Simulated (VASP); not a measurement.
# BePd (Pm-3m) in VASP: a series of runs

The runs below take BePd through single point, with r2SCAN.

All numbers are computed with VASP 6.6.1; they aren't measurements. Logs are shortened: lines on timing, memory, paths and dates and some standing lists are left out, and cuts for length are marked.

**1. The cell of the first run**

Symmetry: Pm-3m, No. 221, cubic system. Conventional cell: a = 2.755 Å, b = 2.755 Å, c = 2.755 Å, α = 90.00°, β = 90.00°, γ = 90.00°. Within 3.2 Å of Be (site symmetry m-3m) lie 8 Pd at 2.39 Å and 6 Be at 2.75 Å. Pd (site symmetry m-3m) has 8 Be at 2.39 Å and 6 Pd at 2.75 Å within 3.2 Å.

**2. Single point, r2SCAN (10.45 Å³/atom)**

File POSCAR:

```
BePd
1.0
    2.7546368607      0.0000000000      0.0000000000
    0.0000000000      2.7546368607      0.0000000000
    0.0000000000      0.0000000000      2.7546368607
Be Pd
1 1
Direct
    0.0000000000      0.0000000000      0.0000000000
    0.5000000000      0.5000000000      0.5000000000
```

File INCAR.step1:

```
PREC     = Accurate       # precision mode
ENCUT    = 660            # plane-wave cutoff, eV
ISMEAR   = 0              # smearing method
SIGMA    = 0.1            # smearing width, eV
LREAL    = False          # projectors in reciprocal space
LASPH    = True           # aspherical terms in the spheres
NELM     = 120            # most SCF steps
NBANDS   = 13             # bands
GGA      = PE             # functional
ALGO     = Normal         # electronic algorithm
EDIFF    = 1E-5           # SCF threshold, eV
LWAVE    = True           # write WAVECAR
LCHARG   = False          # write CHGCAR
GGA_COMPAT= False
```

File INCAR.step2:

```
PREC     = Accurate       # precision mode
ENCUT    = 660            # plane-wave cutoff, eV
EDIFF    = 1E-6           # SCF threshold, eV
ISMEAR   = 0              # smearing method
SIGMA    = 0.1            # smearing width, eV
LREAL    = False          # projectors in reciprocal space
LASPH    = True           # aspherical terms in the spheres
NELM     = 120            # most SCF steps
ALGO     = Normal         # electronic algorithm
ISIF     = 2              # what is computed and relaxed
LWAVE    = False          # write WAVECAR
LCHARG   = False          # write CHGCAR
METAGGA  = R2SCAN         # meta-GGA
LMIXTAU  = True         
NBANDS   = 13             # bands
ISTART   = 1            
GGA_COMPAT= False
```

File KPOINTS:

```
regular mesh
0
Gamma
  14 14 14
```

Potentials or basis: VASP PAW PBE potentials, release 64 (Be, Pd).

Launch:

```
$ cat potpaw_PBE.64/Be/POTCAR potpaw_PBE.64/Pd/POTCAR > POTCAR
$ cp INCAR.step1 INCAR
$ mpirun -np 1 vasp_std > vasp.out
$ cp INCAR.step2 INCAR
$ mpirun -np 1 vasp_std > vasp.out
```

OUTCAR:

```text
PREC = Accurate
   ENCUT = 660
   EDIFF = 1E-6
   ISMEAR = 0
   LREAL = False
   LASPH = True
   NELM = 120
   ISIF = 2
   METAGGA = R2SCAN
   ISTART = 1

 ion  position               nearest neighbor table
   1  0.000  0.000  0.000-   2 2.39   2 2.39   2 2.39   2 2.39   2 2.39   2 2.39   2 2.39   2 2.39

   2  0.500  0.500  0.500-   1 2.39   1 2.39   1 2.39   1 2.39   1 2.39   1 2.39   1 2.39   1 2.39

  LATTYP: Found a simple cubic cell.
 ALAT       =     2.7546368607

  Lattice vectors:

 A1 = (   2.7546368607,   0.0000000000,   0.0000000000)
 A2 = (   0.0000000000,   2.7546368607,   0.0000000000)
 A3 = (   0.0000000000,   0.0000000000,   2.7546368607)

Analysis of symmetry for initial positions (statically):
=====================================================================
 Subroutine PRICEL returns:
 Original cell was already a primitive cell.

 Routine SETGRP: Setting up the symmetry group for a
 simple cubic supercell.

 Subroutine GETGRP returns: Found 48 space group operations
 (whereof 48 operations were pure point group operations)
 out of a pool of 48 trial point group operations.

The static configuration has the point symmetry O_h .

Analysis of symmetry for dynamics (positions and initial velocities):
=====================================================================
 Subroutine PRICEL returns:
 Original cell was already a primitive cell.

 Routine SETGRP: Setting up the symmetry group for a
 simple cubic supercell.

 Subroutine GETGRP returns: Found 48 space group operations
 (whereof 48 operations were pure point group operations)
 out of a pool of 48 trial point group operations.

The dynamic configuration has the point symmetry O_h .

 Subroutine INISYM returns: Found 48 space group operations
 (whereof 48 operations are pure point group operations),
 and found     1 'primitive' translations

----------------------------------------------------------------------------------------

                                     Primitive cell

  volume of cell :      20.9023

  direct lattice vectors                    reciprocal lattice vectors
     2.754636861  0.000000000  0.000000000     0.363024257  0.000000000  0.000000000
     0.000000000  2.754636861  0.000000000     0.000000000  0.363024257  0.000000000
     0.000000000  0.000000000  2.754636861     0.000000000  0.000000000  0.363024257

  length of vectors
     2.754636861  2.754636861  2.754636861     0.363024257  0.363024257  0.363024257

  position of ions in fractional coordinates (direct lattice)
     0.000000000  0.000000000  0.000000000
     0.500000000  0.500000000  0.500000000

  ion indices of the primitive-cell ions
   primitive index   ion index
                 1           1
                 2           2

----------------------------------------------------------------------------------------

 KPOINTS: regular mesh

Automatic generation of k-mesh.
 Grid dimensions read from file:
 generate k-points for:   14   14   14

 Generating k-lattice:

  Cartesian coordinates                     Fractional coordinates (reciprocal lattice)
     0.025930304  0.000000000  0.000000000     0.071428571  0.000000000  0.000000000
     0.000000000  0.025930304  0.000000000     0.000000000  0.071428571  0.000000000
     0.000000000  0.000000000  0.025930304     0.000000000  0.000000000  0.071428571

  Length of vectors
     0.025930304  0.025930304  0.025930304

  Shift w.r.t. Gamma in fractional coordinates (k-lattice)
     0.000000000  0.000000000  0.000000000

 Subroutine IBZKPT returns following result:
 ===========================================

 Found    120 irreducible k-points:

 Following reciprocal coordinates:
            Coordinates               Weight
  0.000000  0.000000  0.000000      1.000000
  0.071429  0.000000  0.000000      6.000000
  0.142857  0.000000  0.000000      6.000000
  0.214286  0.000000  0.000000      6.000000
  0.285714  0.000000  0.000000      6.000000
  0.357143  0.000000  0.000000      6.000000
[... 16 lines left out ...]
  0.285714  0.214286  0.000000     24.000000
  0.357143  0.214286  0.000000     24.000000
 [... further k-points ...]
   k-points           NKPTS =    120   k-points in BZ     NKDIM =    120   number of bands    NBANDS=     13
   number of dos      NEDOS =    301   number of ions     NIONS =      2
   total plane-waves  NPLWV =  13824
   dimension x,y,z NGX =    24 NGY =   24 NGZ =   24
   dimension x,y,z NGXF=    48 NGYF=   48 NGZF=   48
   ions per type =               1   1
   NGX,Y,Z   is equivalent  to a cutoff of  14.48, 14.48, 14.48 a.u.
   NGXF,Y,Z  is equivalent  to a cutoff of  28.97, 28.97, 28.97 a.u.
 SYSTEM =  unknown system
   PREC   = accura    normal or accurate (medium, high low for compatibility)
   ISTART =      1    job   : 0-new  1-cont  2-samecut
   ICHARG =      0    charge: 1-file 2-atom 10-const
   ISPIN  =      1    spin polarized calculation?
   LNONCOLLINEAR =      F non collinear calculations
   LSORBIT =      F    spin-orbit coupling
   LASPH  =      T    aspherical Exc in radial PAW
   ENCUT  =  660.0 eV  48.51 Ry    6.96 a.u.   5.77  5.77  5.77*2*pi/ulx,y,z
   NELM   =    120;   NELMIN=  2; NELMDL=  0     # of ELM steps
   EDIFF  = 0.1E-05   stopping-criterion for ELM
   LREAL  =      F    real-space projection
   EDIFFG = 0.1E-04   stopping-criterion for IOM
   NSW    =      0    number of steps for IOM
   IBRION =     -1    ionic relax: 0-MD 1-quasi-New 2-CG
   NFREE  =      0    steps in history (QN), initial steepest desc. (CG)
   ISIF   =      2    stress and relaxation
   ISYM   =      2    0-nonsym 1-usesym 2-fastsym
   POTIM  = 0.5000    time-step for ionic-motion
   TEBEG  =    0.0;   TEEND  =   0.0 temperature during run
   PSTRESS=    0.0 pullay stress
   NELECT =      12.0000    total number of electrons
   NUPDOWN=      -1.0000    fix difference up-down
   EMIN   =  10.00;   EMAX   =-10.00  energy-range for DOS
   EFERMI =   0.00;   METHOD = LEGACY
   ISMEAR =     0;   SIGMA  =   0.10  broadening in eV -4-tet -1-fermi 0-gaus
   EFERMI_NEDOS =   21; number of points for ismear=-14 and -15
   IALGO  =     38    algorithm
   IMIX   =      4    mixing-type and parameters
     AMIX     =   0.40;   BMIX     =  1.00
     AMIX_MAG =   1.60;   BMIX_MAG =  1.00
  volume/ion in A,a.u.               =      10.45        70.53
  Fermi-wavevector in a.u.,A,eV,Ry     =   1.360622  2.571203 25.188368  1.851293
  Thomas-Fermi vector in A             =   2.487269
   LORBIT       =      0    0 simple, 1 ext, 2 COOP (PROOUT), +10 PAW based schemes
   METAGGA = R2SCAN    functional components
   LHFCALC =     F    Hartree Fock is set to
   AEXX    =    0.0000 exact exchange contribution
   IVDW    =     0    specifies the selected vdW correction
   LEPSILON=     F    determine dielectric tensor
   LRPA    =     F    only Hartree local field effects (RPA)
 non-spin polarized calculation
 Gauss-broadening in eV      SIGMA  =   0.10
  energy-cutoff  :      660.00
  volume of cell :       20.90
 maximum number of plane-waves:       840
 NGX is ok and might be reduce to    24
   NGX = 11   NGY = 11   NGZ = 11

 number of electron      11.9999999 magnetization

 Free energy of the ion-electron system (eV)
  ---------------------------------------------------
  ext. energy  EPLUGINS =         0.00000000
  ---------------------------------------------------
  free energy    TOTEN  =       -28.40217844 eV

  energy without entropy =      -28.39802930  energy(sigma->0) =      -28.40010387

 E-fermi :  10.8282     XC(G=0): -13.8309

 val. band max:       10.8106480144   @ k =   0.5000   0.1429   0.0000
 cond. band min:      10.8329656090   @ k =   0.5000   0.1429   0.0714
 fundamental gap:      0.0223175946
 Fermi energy:        10.8282233289

 k-point     1 :       0.0000    0.0000    0.0000
  band No.  band energies     occupation
      1       0.0373      2.00000
      2       4.4573      2.00000
      3       4.4573      2.00000
      4       8.1770      2.00000
      5       8.1770      2.00000
      6       8.1770      2.00000
      7      16.7741      0.00000
      8      16.7741      0.00000
      9      16.7741      0.00000
     10      26.0631      0.00000
     11      26.0631      0.00000
     12      29.8258      0.00000
     13      31.6854      0.00000

 k-point     2 :       0.0714    0.0000    0.0000
  band No.  band energies     occupation
      1       0.1464      2.00000
      2       4.4840      2.00000
      3       4.5160      2.00000
      4       8.0640      2.00000
      5       8.0640      2.00000
      6       8.1851      2.00000
      7      16.3410      0.00000
      8      16.9866      0.00000
      9      16.9866      0.00000
     10      25.8620      0.00000
     11      26.4953      0.00000
     12      29.8817      0.00000
     13      31.6906      0.00000

 k-point     3 :       0.1429    0.0000    0.0000
  band No.  band energies     occupation
      1       0.4630      2.00000
      2       4.5596      2.00000
      3       4.6827      2.00000
      4       7.7675      2.00000
      5       7.7675      2.00000
      6       8.2078      2.00000
      7      15.2895      0.00000
      8      17.5820      0.00000
      9      17.5820      0.00000
     10      25.3236      0.00000
     11      27.3614      0.00000
     12      30.1677      0.00000
     13      31.7275      0.00000
[... 305 lines left out ...]
 k-point    23 :       0.2857    0.2143    0.0000
  band No.  band energies     occupation
      1       2.3968      2.00000
      2       4.8935      2.00000
      3       5.6167      2.00000
      4       6.5720      2.00000
      5       7.1330      2.00000
      6       7.6744      2.00000
      7      13.1196      0.00000
      8      17.1828      0.00000
      9      20.3467      0.00000
     10      23.8740      0.00000
     11      27.8269      0.00000
     12      30.6606      0.00000
     13      31.0383      0.00000

 k-point    24 :       0.3571    0.2143    0.0000
  band No.  band energies     occupation
      1       2.9854      2.00000
      2       4.7376      2.00000
      3       5.6751      2.00000
      4       6.8691      2.00000
      5       6.9175      2.00000
      6       7.7212      2.00000
      7      12.0407      0.00000
      8      17.9334      0.00000
      9      21.0029      0.00000
     10      22.8214      0.00000
     11      27.1334      0.00000
     12      29.9808      0.00000
     13      30.3368      0.00000

 [... further k-points ...]

------------------------ aborting loop because EDIFF is reached ----------------------------------------

  FORCE on cell =-STRESS in cart. coord.  units (eV):
  Direction    XX          YY          ZZ          XY          YZ          ZX
  --------------------------------------------------------------------------------------
  -------------------------------------------------------------------------------------
  Total        1.8458377      1.8458377      1.8458377     -0.0000000     -0.0000000      0.0000000
  in kB      141.4852052    141.4852052    141.4852052     -0.0000000     -0.0000000      0.0000000
  external PRESSURE =     141.4852052 kB  Pullay stress =       0.0000000 kB

 VOLUME and BASIS-vectors are now :
 -----------------------------------------------------------------------------
  energy-cutoff  :      660.00
  volume of cell :       20.90
      direct lattice vectors                 reciprocal lattice vectors
     2.754636861  0.000000000  0.000000000     0.363024257  0.000000000  0.000000000
     0.000000000  2.754636861  0.000000000     0.000000000  0.363024257  0.000000000
     0.000000000  0.000000000  2.754636861     0.000000000  0.000000000  0.363024257

 POSITION                                       TOTAL-FORCE (eV/Angst)
 -----------------------------------------------------------------------------------
      0.00000      0.00000      0.00000         0.000000      0.000000      0.000000
      1.37732      1.37732      1.37732         0.000000      0.000000      0.000000
 -----------------------------------------------------------------------------------
    total drift:                                0.000000     -0.000000     -0.000000

  FREE ENERGIE OF THE ION-ELECTRON SYSTEM (eV)
  ---------------------------------------------------
  free  energy   TOTEN  =       -28.4021784357 eV

  energy  without entropy=      -28.3980293001  energy(sigma->0) =      -28.40010387
```

Wall time 92 s (1 thread of Intel Xeon 8481C, shared host); peak memory 0.18 GiB.

Results:

- Free energy: -28.4022 eV
- Pressure: 14.1 GPa
- Band gap on the k mesh: zero (bands 6 and 7 overlap by 6.81 eV)

Caveat: the cell stands under pressure; the PAW data sets were made with another functional, which shifts forces and pressure a little.

**3. Single point, r2SCAN (10.78 Å³/atom)**

This run uses another cell than the first one, of 10.78 Å³/atom.

File POSCAR:

```
BePd
1.0
    2.7836351692      0.0000000000      0.0000000000
    0.0000000000      2.7836351692      0.0000000000
    0.0000000000      0.0000000000      2.7836351692
Be Pd
1 1
Direct
    0.0000000000      0.0000000000      0.0000000000
    0.5000000000      0.5000000000      0.5000000000
```

File INCAR.step1:

```
SYSTEM = BePd
PREC = Accurate ; ENCUT = 660
ISMEAR = 0 ; SIGMA = 0.1
LREAL = .FALSE. ; LASPH = .TRUE.
NELM = 120 ; NBANDS = 13
GGA = PE ; ALGO = Normal
EDIFF = 1E-5 ; LWAVE = .TRUE.
LCHARG = .FALSE. ; GGA_COMPAT = .FALSE.
```

File INCAR.step2:

```
SYSTEM = BePd
PREC = Accurate ; ENCUT = 660
EDIFF = 1E-6 ; ISMEAR = 0
SIGMA = 0.1 ; LREAL = .FALSE.
LASPH = .TRUE. ; NELM = 120
ALGO = Normal ; ISIF = 2
LWAVE = .FALSE. ; LCHARG = .FALSE.
METAGGA = R2SCAN ; LMIXTAU = .TRUE.
NBANDS = 13 ; ISTART = 1
GGA_COMPAT = .FALSE.
```

File KPOINTS:

```
Automatic mesh
0
G
  14 14 14
  0 0 0
```

Potentials or basis: VASP PAW PBE potentials, release 64 (Be, Pd).

Launch:

```
$ cat potpaw_PBE.64/Be/POTCAR potpaw_PBE.64/Pd/POTCAR > POTCAR
$ cp INCAR.step1 INCAR
$ mpirun -np 1 vasp_std > vasp.out
$ cp INCAR.step2 INCAR
$ mpirun -np 1 vasp_std > vasp.out
```

Wall time 2.1 min (1 thread of Intel Xeon 8481C, shared host); peak memory 0.18 GiB.

It converged, with:

| Item | Value |
| --- | --- |
| Free energy | -28.4453 eV |
| Pressure | 6.8 GPa |
| Band gap on the k mesh | zero (bands 6 and 7 overlap by 6.66 eV) |

Levels at points of the mesh, in eV from the Fermi level:
```
           k point  band 2  band 3  band 4  band 5  band 6  band 7  band 8  band 9  band 10  band 11
(0.00, 0.00, 0.00)   -6.10   -6.10   -2.56   -2.56   -2.56    5.92    5.92    5.92    15.00    15.00
(0.50, 0.00, 0.00)   -5.55   -5.18   -4.25   -4.25   -2.41    0.01   11.29   11.29    11.85    15.67
(0.50, 0.50, 0.00)   -5.28   -3.68   -3.68   -2.08   -2.08   -1.40    6.00    6.56     9.74    17.02
(0.50, 0.50, 0.50)   -7.03   -7.03   -1.32   -1.32    5.26    6.00    6.00    6.00     7.26     7.26
```

Caveat: the cell stands under pressure; the PAW data sets were made with another functional, which shifts forces and pressure a little.

The gap in the log of VASP goes by the Fermi energy; the results here count the filled bands.